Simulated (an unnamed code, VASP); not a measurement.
# Cross-check of Li (bcc) between VASP and the unnamed code

One calculation is typed for both programs; each brings its own data sets. How far apart do they land? The cell is taken from a series of runs on this material, whose earlier steps may have relaxed, scaled, displaced or heated it; both programs get it as it stands.

Program: the unnamed code. Level of theory: plane waves, with VASP 6.6.1 beside it; r2SCAN0. Results are calculated unless marked as measured.

## 1. Set-up

Symmetry: Im-3m, No. 229, cubic system. Conventional cell: a = 3.476 Å, b = 3.476 Å, c = 3.476 Å, α = 90.00°, β = 90.00°, γ = 90.00°. Li has 8 Li at 3.01 Å nearest.

## 2. The unnamed code: single point, r2SCAN0

The unnamed code runs on its default PAW (the set named soft_2) files.

With cell and atoms fixed, the geometry can't cause a difference; cores, projectors, grids and the points listed under the comparison can.

Contents of input.yaml:

```yaml
crystal:
  lattice:
    - [-1.7380407006, 1.7380407006, 1.7380407006]
    - [1.7380407006, -1.7380407006, 1.7380407006]
    - [1.7380407006, 1.7380407006, -1.7380407006]
  atoms:
    - { symbol: Li, position: [0.0, 0.0, 0.0] }
basis:
  ecutwfc: 500
  xc_grid: 2
hamiltonian:
  xc: r2scan0
kpoints:
  mp_grid: { grid: [9, 9, 9] }
scf:
  occupations: { method: fermi_dirac, width: 0.05 }
  max_iter: 150
output:
  forces: true
  stress: true
checkpoint:
  write: "../Li.r2scan0.run"
  compress: false
  write_wavefunctions: false
  write_every: 100000
```

Run with:

```sh
$ dft run input.yaml --threads 8 --pin off --max-ram 13189MiB --backend cpu --events-out ev --progress --plain --runs-dir out
```

Output:

```text
Warning: output.stress: scf.convergence.dr2_threshold = 1e-7 eV (the SCF's general default) is looser than the 1e-10 eV advised for a printed stress (1e-10 eV for each atom of the cell: 1). What an SCF threshold leaves in a stress goes as its square root, and in the free energy as the threshold itself, and one threshold admits the most on a small cell: [figures from the program's tests cut] Set scf.convergence.dr2_threshold to 1e-10 eV or tighter. The threshold is an SCF's pass mark: one that does not reach it within its budget of iterations ends unconverged, or closes short of it on a stop that the run arms, and scf.convergence.dr2_threshold's page says what that costs each kind of run
Warning: output.stress: scf.exx.energy_threshold = 1e-6 eV is looser than the 1e-8 eV advised for a stress under a hybrid functional (1e-8 eV for each atom of the cell: 1). Every SCF of the exchange loop can meet its threshold on dr2 while the loop round them stops early: no threshold on dr2 bounds what that leaves in the stress. Set scf.exx.energy_threshold to 1e-8 eV or tighter. The threshold is the loop's pass mark: a loop that does not reach it within its budget of cycles ends unconverged, and scf.exx.energy_threshold's page has the law
Engine: dft, aarch64-unknown-linux-gnu
Pseudopotentials: kind: paw
Pseudopotential: Li, paw, valence charge 3, recommended cutoff 500 eV (meta_gga), Li.paw
Functional definition: r2SCAN0
  parameter a = 0.25
  parameter k0 = 0.174
  parameter k1 = 0.065
  parameter a1 = 4.9479
  exchange = (1 - a)*r2scan_x(k0 = k0, k1 = k1, a1 = a1) + a*exact_x
  correlation = r2scan_c
Crystal: 1 atoms, lattice volume = 21.001 Å³
Basis set: ecut = 500 eV, 555 PW (Γ), exchange–correlation on 48×48×48 points (8 copies of the dense FFT grid, shifted against one another)
Bands: 6, of which v1, the nominal top of the filled ones, is band 2 counted from 1 (1 counted from 0)
Symmetry: 48 space group operations
Space group: Im-3m (ITA 229), of the structure as read, at distance tolerance 2.8e-5 Å
k-points: 35 of 729
Non-local potential: Li, projectors of the file, l = 0: 3, l = 1: 2, l = 2: 1
PAW form: soft (Blöchl's): semilocal exchange-correlation on the pseudo side does not see the compensation charge
PAW one-centre angular grid: Li, 302 points (default); XC on 327 of its mesh's 2665 points in the sphere
Initial density: superposition of atomic densities (neutral atoms: chi_scale 0, normalization atom), corrected by the library's trained network
Initial wavefunctions: pseudopotential atomic-orbital guess
Functional: x = r2scan, c = r2scan; τ floored in thin density (d = 2e-4 eV/Å³), warm-up for x = 0.75 r2scan + 0.25 exact, c = r2scan; τ floored in thin density (d = 2e-4 eV/Å³)
SCF iter   1: F=—  HF=-205.139214 eV  |F-HF|=—  |Δ(HF+E_count)|=         —  Δρ=2.26e-3  dr2=3.06e-4  dr2_τ=3.17e-4  ethr=1.77e-3  ⟨swp⟩=5.8  Hψ=996  notcnv=0
preconditioner: auto → none  [insulator: Δε(μ)=0.292 eV  Ē_g=11.292 eV  σ=0.050 eV  W_gap=0.71  n_scr=0 (ndim 8)  ℏωp=8.1 eV  f_vac=0.000  D(μ)=0.67/eV (n_scr^D=0)]
SCF iter   2: F=—  HF=-205.139096 eV  |F-HF|=—  |Δ(HF+E_count)|=   1.18e-4  Δρ=1.05e-3  dr2=7.59e-5  dr2_τ=6.60e-6  ethr=1.02e-5  ⟨swp⟩=4.1  Hψ=578  notcnv=0  defer=2
iter 3 solved again at ethr=1.09e-8 eV; its pass at ethr=2.53e-6 eV (dr2=3.27e-7 eV) is discarded
SCF iter   3: F=—  HF=-205.139103 eV  |F-HF|=—  |Δ(HF+E_count)|=   6.37e-6  Δρ=5.67e-5  dr2=3.28e-7  dr2_τ=1.62e-7  ethr=1.09e-8  ⟨swp⟩=2.1  Hψ=604  notcnv=0  defer=2
SCF iter   4: F=—  HF=-205.139106 eV  |F-HF|=—  |Δ(HF+E_count)|=   2.73e-6  Δρ=1.21e-5  dr2=7.81e-9  dr2_τ=1.65e-9  ethr=1.09e-8  ⟨swp⟩=4.0  Hψ=376  notcnv=0  defer=1
SCF iter   5: F=-205.139106 eV  HF=-205.139106 eV  |F-HF|=1.37e-9  |Δ(HF+E_count)|=   6.17e-9  Δρ=1.45e-6  dr2=1.29e-10  dr2_τ=2.05e-11  ethr=2.60e-10  ⟨swp⟩=2.6  Hψ=297  notcnv=0
SCF 1 converged in 5 iterations: F = -205.139106 eV  dr2 = 1.29e-10
  greatest PAW one-centre occupation: 0.999 electrons in one spin orbital (limit 2), on the Li atom at site 0 (counted from 0), in its partial waves of l = 0
Initial density: handed on by an earlier stage of this run
Initial wavefunctions: those handed on with the density
Functional: x = 0.75 r2scan + 0.25 exact, c = r2scan; τ floored in thin density (d = 2e-4 eV/Å³)
Frozen-core exchange: fock
iter 1 solved again at ethr=5.85e-7 eV; its pass at ethr=1.00e-1 eV (dr2=1.76e-5 eV) is discarded
SCF iter   1: F=—  HF=-205.089309 eV  |F-HF|=—  |Δ(HF+E_count)|=         —  Δρ=6.10e-4  dr2=1.96e-4  dr2_τ=5.09e-6  ethr=5.85e-7  ⟨swp⟩=5.5  Hψ=1289  notcnv=0
preconditioner: auto → none  [insulator: Δε(μ)=0.586 eV  Ē_g=12.400 eV  σ=0.050 eV  W_gap=0.65  n_scr=0 (ndim 8)  ℏωp=8.1 eV  f_vac=0.000  D(μ)=0.65/eV (n_scr^D=0)]
SCF iter   2: F=—  HF=-205.089300 eV  |F-HF|=—  |Δ(HF+E_count)|=   8.67e-6  Δρ=2.87e-4  dr2=1.74e-4  dr2_τ=6.55e-7  ethr=5.85e-7  ⟨swp⟩=2.0  Hψ=264  notcnv=0
SCF iter   3: F=—  HF=-205.089651 eV  |F-HF|=—  |Δ(HF+E_count)|=   3.51e-4  Δρ=5.68e-5  dr2=4.35e-4  dr2_τ=1.81e-8  ethr=1.96e-7  ⟨swp⟩=2.6  Hψ=284  notcnv=0
SCF iter   4: F=-205.089651 eV  HF=-205.089651 eV  |F-HF|=2.02e-9  |Δ(HF+E_count)|=   3.10e-7  Δρ=4.03e-6  dr2=2.09e-9  dr2_τ=6.78e-11  ethr=6.61e-9  ⟨swp⟩=3.4  Hψ=529  notcnv=0  defer=2
SCF 2 converged in 4 iterations: F = -205.089651 eV  dr2 = 2.09e-9
hybrid outer 1: dexx = +7.927e-4 eV, tail = 8.71e-4 eV
Frozen-core exchange: fock
SCF iter   1: F=—  HF=-205.090313 eV  |F-HF|=—  |Δ(HF+E_count)|=         —  Δρ=2.05e-5  dr2=5.70e-4  dr2_τ=2.58e-9  ethr=1.45e-4  ⟨swp⟩=2.0  Hψ=420  notcnv=0
preconditioner: auto → none  [insulator: Δε(μ)=0.159 eV  Ē_g=12.431 eV  σ=0.050 eV  W_gap=0.66  n_scr=0 (ndim 8)  ℏωp=8.1 eV  f_vac=0.000  D(μ)=0.43/eV (n_scr^D=0)]
SCF iter   2: F=—  HF=-205.090313 eV  |F-HF|=—  |Δ(HF+E_count)|=   4.81e-8  Δρ=9.65e-6  dr2=5.16e-9  dr2_τ=5.48e-10  ethr=7.54e-10  ⟨swp⟩=4.0  Hψ=412  notcnv=0  defer=1
SCF iter   3: F=-205.090313 eV  HF=-205.090313 eV  |F-HF|=2.38e-10  |Δ(HF+E_count)|=   1.27e-9  Δρ=1.10e-6  dr2=8.00e-11  dr2_τ=1.90e-11  ethr=1.72e-10  ⟨swp⟩=3.0  Hψ=402  notcnv=0  defer=2
SCF 3 converged in 3 iterations: F = -205.090313 eV  dr2 = 8.00e-11
  Residual-converged pass: ⟨swp⟩=1.6  Hψ=247  notcnv=0  max |occ|·‖R‖ = 2.4e-6 eV (tolerance 2.4e-6 eV)  dr2=8.17e-11  dr2_τ=1.88e-11  dr2_onsite=2.25e-10  max |Δocc| = 1.0e-12
hybrid outer 2: dexx = +5.139e-4 eV, tail = 1.31e-3 eV, Δε = 6.74e-2 eV (about 1.22e-1 eV left of the loop's levels)
Frozen-core exchange: fock
SCF iter   1: F=—  HF=-205.091222 eV  |F-HF|=—  |Δ(HF+E_count)|=         —  Δρ=1.03e-5  dr2=5.55e-5  dr2_τ=4.84e-10  ethr=1.88e-4  ⟨swp⟩=2.0  Hψ=402  notcnv=0
preconditioner: auto → none  [insulator: Δε(μ)=0.278 eV  Ē_g=12.435 eV  σ=0.050 eV  W_gap=0.87  n_scr=0 (ndim 8)  ℏωp=8.1 eV  f_vac=0.000  D(μ)=0.26/eV (n_scr^D=0)]
SCF iter   2: F=-205.091462 eV  HF=-205.091462 eV  |F-HF|=4.20e-9  |Δ(HF+E_count)|=   2.40e-4  Δρ=7.36e-6  dr2=3.72e-7  dr2_τ=2.36e-10  ethr=1.96e-10  ⟨swp⟩=3.1  Hψ=373  notcnv=0  defer=2
SCF 4 stopped early in 2 iterations: F = -205.091462 eV  dr2 = 3.72e-7
hybrid outer 3: dexx = +2.691e-4 eV, tail = 2.11e-3 eV, Δε = 1.53e-1 eV (about 7.23e-3 eV left of the loop's levels)
Frozen-core exchange: fock
SCF iter   1: F=—  HF=-205.091437 eV  |F-HF|=—  |Δ(HF+E_count)|=         —  Δρ=3.63e-6  dr2=5.15e-7  dr2_τ=6.21e-11  ethr=1.27e-7  ⟨swp⟩=2.1  Hψ=424  notcnv=0
preconditioner: auto → none  [insulator: Δε(μ)=0.364 eV  Ē_g=12.438 eV  σ=0.050 eV  W_gap=0.90  n_scr=0 (ndim 8)  ℏωp=8.1 eV  f_vac=0.000  D(μ)=0.23/eV (n_scr^D=0)]
SCF iter   2: F=-205.091467 eV  HF=-205.091467 eV  |F-HF|=2.79e-10  |Δ(HF+E_count)|=   2.99e-5  Δρ=1.91e-6  dr2=4.49e-10  dr2_τ=2.42e-11  ethr=2.42e-11  ⟨swp⟩=4.0  Hψ=380  notcnv=0
SCF 5 converged in 2 iterations: F = -205.091467 eV  dr2 = 4.49e-10
  Residual-converged pass: ⟨swp⟩=1.4  Hψ=226  notcnv=0  max |occ|·‖R‖ = 2.2e-6 eV (tolerance 2.4e-6 eV)  dr2=4.49e-10  dr2_τ=2.42e-11  dr2_onsite=7.38e-10  max |Δocc| = 3.1e-14
hybrid outer 4: dexx = +2.226e-8 eV, tail = 6.14e-7 eV, Δε = 2.47e-3 eV (about 3.36e-4 eV left of the loop's levels)
Frozen-core exchange: fock
SCF iter   1: F=—  HF=-205.091467 eV  |F-HF|=—  |Δ(HF+E_count)|=         —  Δρ=1.92e-6  dr2=1.82e-10  dr2_τ=2.46e-11  ethr=4.44e-9  ⟨swp⟩=2.5  Hψ=439  notcnv=0
SCF iter   2: F=-205.091467 eV  HF=-205.091467 eV  |F-HF|=4.41e-11  |Δ(HF+E_count)|=  2.07e-10  Δρ=9.05e-7  dr2=4.18e-11  dr2_τ=4.32e-12  ethr=6.04e-12  ⟨swp⟩=2.0  Hψ=264  notcnv=0
SCF 6 converged in 2 iterations: F = -205.091467 eV  dr2 = 4.18e-11
  Residual-converged pass: ⟨swp⟩=2.0  Hψ=262  notcnv=0  max |occ|·‖R‖ = 7.8e-7 eV (tolerance 2.4e-6 eV)  dr2=4.11e-11  dr2_τ=4.28e-12  dr2_onsite=1.45e-10  max |Δocc| = 2.8e-14
hybrid outer 5: dexx = +8.516e-12 eV, tail = 4.43e-10 eV, Δε = 5.95e-5 eV (about 1.23e-4 eV left of the loop's levels), ΔF = 4.60e-31 eV/Å (tail inf)
hybrid SCF converged: 5 outer / 13 inner (+5 warm-up), last move |dexx| = 8.52e-12 eV, tail = 4.43e-10 eV
Stability not checked: this state was not tested for a lower state beside it, because the functional holds exact exchange (a hybrid, or Hartree-Fock), whose exchange loop this test does not read (fock_operator; see scf.lower_state_search)
Free energy (F): -205.091467 eV
Frozen-core exchange: fock
Harris-Foulkes:  -205.091467 eV  (|F-HF|=4.41e-11)
Internal energy: -205.089330 eV  (E = F + TS)
E sigma→0 (E₀):  -205.090398 eV
Entropy (-TS):   -0.002137 eV (-2.137 meV/atom)
Fermi energy:    0.845802 eV
--- Per-component energies (eV) ---
  E_band       = -102.763403
  E_kinetic    = 21.146300
  E_local      = -133.432912  (includes V_loc(G=0)·N_el)
  E_nonlocal   = -33.313284
  E_hartree    = 39.710010
  E_xc         = -7.496130
  E_vxc        = -10.435932  (∫ρ·V_xc dr)
  E_exx        = -12.272701  (= α·E_x^exact, valence–valence)
  E_paw        = -11.590756  (= ΣΔE_a)
  E_vpaw       = -2.106492  (= ΣTr[D̂ρ^β])
  E_aug_tail   = -0.000099  (compensation charges beyond the density's cutoff)
  E_vtau       = 0.504428  (kinetic-family band-sum trace: ∫τ·v_τ [+ j·A + Jᵃ·Aᵃ] dr)
  E_ewald      = -67.839758
  E_smearing   = -0.002137  (= −TS)
  E_closure    = -0.000000  (closes the sum)
  Σ components = -205.091467   (vs F -205.091467, Δ=0.00e0)
--- Forces (eV/Å), atoms counted from 1 ---
  atom   1  Li     0.00000000    -0.00000000    -0.00000000
  max |Σ_I F_I| component: 1.07e-30 eV/Å
--- Stress (GPa, compression-positive) ---
        0.206236      -0.000000      -0.000000
        0.000000       0.206236       0.000000
        0.000000      -0.000000       0.206236
  P = ⅓ Tr σ = 0.2062 GPa (2.062 kbar)
--- Band table (eV; the first three rows and the last of 35) ---
  k-point 0: bands = ["-50.8540", "-3.9627", "17.2803", "17.2803"]
  k-point 1: bands = ["-50.8519", "-3.6681", "15.4285", "16.1528"]
  k-point 2: bands = ["-50.8465", "-2.7645", "11.6978", "14.5554"]
  k-point 34: bands = ["-50.8261", "6.0660", "7.7159", "7.7159"]
  guard bands above this table: 2 of the run's 6 bands. The solve was not asked for them (output.publish_guard_bands: true or output.eigenvalues: true publishes all)
```

Run time: 4.3 s. Hardware: 8 threads of Arm Neoverse V2, shared host.

Reading the cycles: dr2 is the Hartree energy of the density residual (eV), the measure of convergence; HF is the Harris–Foulkes estimate of the energy, which meets the free energy F at convergence.

The run ends at a pressure of 0.21 GPa.

## 3. VASP: single point, r2SCAN0

The same cell, functional, mesh and smearing now go to VASP, with its own data sets.

Lines of VASP's logs that name or quote its potential files are left out.

The run reads the wave functions of an earlier VASP run, which isn't shown here.

Contents of INCAR:

```
SYSTEM = Li
PREC = Accurate
ENCUT = 650
EDIFF = 1E-06
NELM = 100
ISMEAR = -1
SIGMA = 0.05
LREAL = .FALSE.
ALGO = Normal
LHFCALC = .TRUE.
AEXX = 0.25
METAGGA = R2SCAN
LASPH = .TRUE.
NBANDS = 7
PRECFOCK = Fast
LORBIT = 11
LWAVE = .FALSE.
LCHARG = .FALSE.
KPAR = 4
ISIF = 2
```

Contents of POSCAR:

```
Li
1.0
   -1.7380407006      1.7380407006      1.7380407006
    1.7380407006     -1.7380407006      1.7380407006
    1.7380407006      1.7380407006     -1.7380407006
Li
1
Direct
    0.0000000000      0.0000000000      0.0000000000
```

Contents of KPOINTS:

```
Automatic mesh
0
Gamma
9 9 9
0 0 0
```

The projector-augmented-wave data sets are Li_sv (PBE family, release 64).

Run with:

```sh
$ mpirun -np 4 vasp_std
```

Output:

```text
[banner, memory and clock lines left out]
running    4 mpi-ranks, on    1 nodes
 distrk:  each k-point on    1 cores,    4 groups
 distr:  one band on    1 cores,    1 groups

 POSCAR found type information on POSCAR Li
 POSCAR found :  1 types and       1 ions
|                                                                             |
|               ----> ADVICE to this user running VASP <----                  |
|                                                                             |
|     You enforced a specific xc type in the INCAR file but a different       |
|     [... a line on the potential file left out ...]
|     I HOPE YOU KNOW WHAT YOU ARE DOING!                                     |
|                                                                             |

 LDA part: xc-table for (None), standard interpolation
 found WAVECAR, reading the header
 POSCAR, INCAR and KPOINTS ok, starting setup
 FFT: planning ... GRIDC
 FFT: planning ... GRID_SOFT
 FFT: planning ... GRID
 reading WAVECAR
 the WAVECAR file was read successfully
 initial charge from wavefunction
 entering main loop
       N       E                     dE             d eps       ncg     rms          rms(c)
DAV:   1    -0.249033227143E+01   -0.24903E+01   -0.25325E-01   504   0.402E+00    0.855E-02
DAV:   2    -0.249220986317E+01   -0.18776E-02   -0.35206E-03   637   0.683E-01    0.611E-02
DAV:   3    -0.249261813790E+01   -0.40827E-03   -0.22232E-04   714   0.110E-01    0.378E-02
DAV:   4    -0.249344392307E+01   -0.82579E-03   -0.51767E-05   686   0.385E-02    0.236E-02
DAV:   5    -0.249493381717E+01   -0.14899E-02   -0.17249E-05   525   0.220E-02    0.158E-02
DAV:   6    -0.249576320683E+01   -0.82939E-03   -0.70481E-06   490   0.156E-02    0.950E-03
DAV:   7    -0.249586298531E+01   -0.99778E-04   -0.21457E-06   504   0.114E-02    0.531E-03
DAV:   8    -0.249591241931E+01   -0.49434E-04   -0.63775E-07   504   0.706E-03    0.294E-03
DAV:   9    -0.249594221516E+01   -0.29796E-04   -0.21748E-07   518   0.437E-03    0.165E-03
DAV:  10    -0.249596029693E+01   -0.18082E-04   -0.87341E-08   364   0.300E-03    0.943E-04
DAV:  11    -0.249597133519E+01   -0.11038E-04   -0.45431E-08   280   0.202E-03    0.536E-04
DAV:  12    -0.249597810408E+01   -0.67689E-05   -0.23688E-08   280   0.144E-03    0.311E-04
DAV:  13    -0.249598227614E+01   -0.41721E-05   -0.12381E-08   273   0.102E-03    0.188E-04
DAV:  14    -0.249598486263E+01   -0.25865E-05   -0.59167E-09   287   0.726E-04    0.121E-04
DAV:  15    -0.249598647069E+01   -0.16081E-05   -0.28201E-09   280   0.497E-04    0.837E-05
DAV:  16    -0.249598747469E+01   -0.10040E-05   -0.12286E-09   252   0.337E-04    0.593E-05
DAV:  17    -0.249598810250E+01   -0.62781E-06   -0.52295E-10   266   0.224E-04
   1 F= -.24959881E+01 E0= -.24949455E+01  d E =-.208529E-02
```

From OUTCAR (step 3):

```text
ion  position               nearest neighbor table
   1  0.000  0.000  0.000-

  LATTYP: Found a body centered cubic cell.
 ALAT       =     3.4760814012

 Subroutine GETGRP returns: Found 48 space group operations
 (whereof 48 operations were pure point group operations)

The static configuration has the point symmetry O_h .

 Found     35 irreducible k-points:

   k-points           NKPTS =     35   k-points in BZ     NKDIM =    729   number of bands    NBANDS=      7

   dimension x,y,z NGX =    28 NGY =   28 NGZ =   28
   dimension x,y,z NGXF=    56 NGYF=   56 NGZF=   56

   ENCUT  =  650.0 eV  47.77 Ry    6.91 a.u.   6.26  6.26  6.26*2*pi/ulx,y,z

   NELECT =       3.0000    total number of electrons

 k-points in reciprocal lattice and weights: Automatic mesh
   0.00000000  0.00000000  0.00000000       0.001
   0.11111111  0.00000000  0.00000000       0.016
   0.22222222  0.00000000  0.00000000       0.016
   0.33333333  0.00000000  0.00000000       0.016
   0.44444444  0.00000000  0.00000000       0.016
   0.11111111  0.11111111  0.00000000       0.033
   0.22222222  0.11111111 -0.00000000       0.066
   0.33333333  0.11111111  0.00000000       0.066
   0.44444444  0.11111111 -0.00000000       0.033
[...]
-0.44444444 -0.44444444  0.33333333       0.011
  -0.44444444  0.44444444  0.44444444       0.008

  exchange ACFDT corr.  =         0.00000000  see jH, gK, PRB 81, 115126

 average (electrostatic) potential at core
       1 -62.0981

 E-fermi :   0.4178

 k-point     1 :       0.0000    0.0000    0.0000
  band No.  band energies     occupation
      1     -51.2376      2.00000
      2      -4.3558      2.00000
      3      16.9453      0.00000
      4      16.9456      0.00000
      5      16.9456      0.00000
      6      21.0350      0.00000
      7      21.0355      0.00000

 k-point     2 :       0.1111    0.0000    0.0000
  band No.  band energies     occupation
      1     -51.2355      2.00000
      2      -4.0595      2.00000
      3      15.0480      0.00000
      4      15.7911      0.00000
      5      16.4579      0.00000
      6      19.1144      0.00000
      7      19.2401      0.00000

 k-point     3 :       0.2222    0.0000    0.0000
  band No.  band energies     occupation
      1     -51.2301      2.00000
      2      -3.1607      2.00000
      3      11.2956      0.00000
      4      14.1763      0.00000
      5      15.3744      0.00000
      6      17.2363      0.00000
      7      18.6584      0.00000

  Total       -0.0141736     -0.0141736     -0.0141736     -0.0000000     -0.0000000      0.0000000
  in kB       -1.0813113     -1.0813113     -1.0813113     -0.0000000     -0.0000000      0.0000000
  external PRESSURE =      -1.0813113 kB  Pullay stress =       0.0000000 kB

  energy-cutoff  :      650.00
  volume of cell :       21.00
      direct lattice vectors                 reciprocal lattice vectors
    -1.738040701  1.738040701  1.738040701     0.000000000  0.287680260  0.287680260
     1.738040701 -1.738040701  1.738040701     0.287680260  0.000000000  0.287680260
     1.738040701  1.738040701 -1.738040701     0.287680260  0.287680260  0.000000000

 POSITION                                       TOTAL-FORCE (eV/Angst)
 -----------------------------------------------------------------------------------
      0.00000      0.00000      0.00000         0.000000      0.000000      0.000000
 -----------------------------------------------------------------------------------
    total drift:                                0.000000     -0.000000      0.000000

  FREE ENERGIE OF THE ION-ELECTRON SYSTEM (eV)
  ---------------------------------------------------
  free  energy   TOTEN  =        -2.4959881025 eV

  energy  without entropy=       -2.4939028133  energy(sigma->0) =       -2.49494546

 total charge
# of ion       s       p       d       tot
------------------------------------------
    1        2.031   0.020   0.000   2.051

[... 3 further parts left out ...]
```

The run ends at a pressure of -0.11 GPa.

## 4. Comparison

Known differences besides the potentials themselves: exact exchange at q = 0 is treated differently, which shows on coarse meshes; the cutoff is 500 eV in the unnamed code and 650 eV in VASP; VASP takes a coarser grid for exact exchange (PRECFOCK = Fast). Total energies have different zeros and are not compared.

The two programs side by side:

```
      quantity  unnamed  VASP  difference
pressure (GPa)    0.21  -0.11       +0.31
```

## 5. Outcome

| Property | Result |
| --- | --- |
| difference in pressure (single point, r2SCAN0) | 0.31 GPa |

What this shows: The difference in pressure is 0.31 GPa (single point, r2SCAN0), within the 1 GPa picked in this series as the mark of a large difference. How closely two codes agree says nothing of how well the functional describes the real material.

[Lines on the potential files, build, host, timing and source positions are cut from VASP's logs without a mark.]

[Logs are printed without paths, hosts, clocks, repeated set-up lines and the standing remarks that a program may print on its own settings, such as how far it seeks lower states.]

[Hosts, paths, dates, database ids (printed as entryN), source tags and the programs' standing remarks are cut or masked in the printed files.]

[VASP runs that did not converge can be left out without a line of their own.]
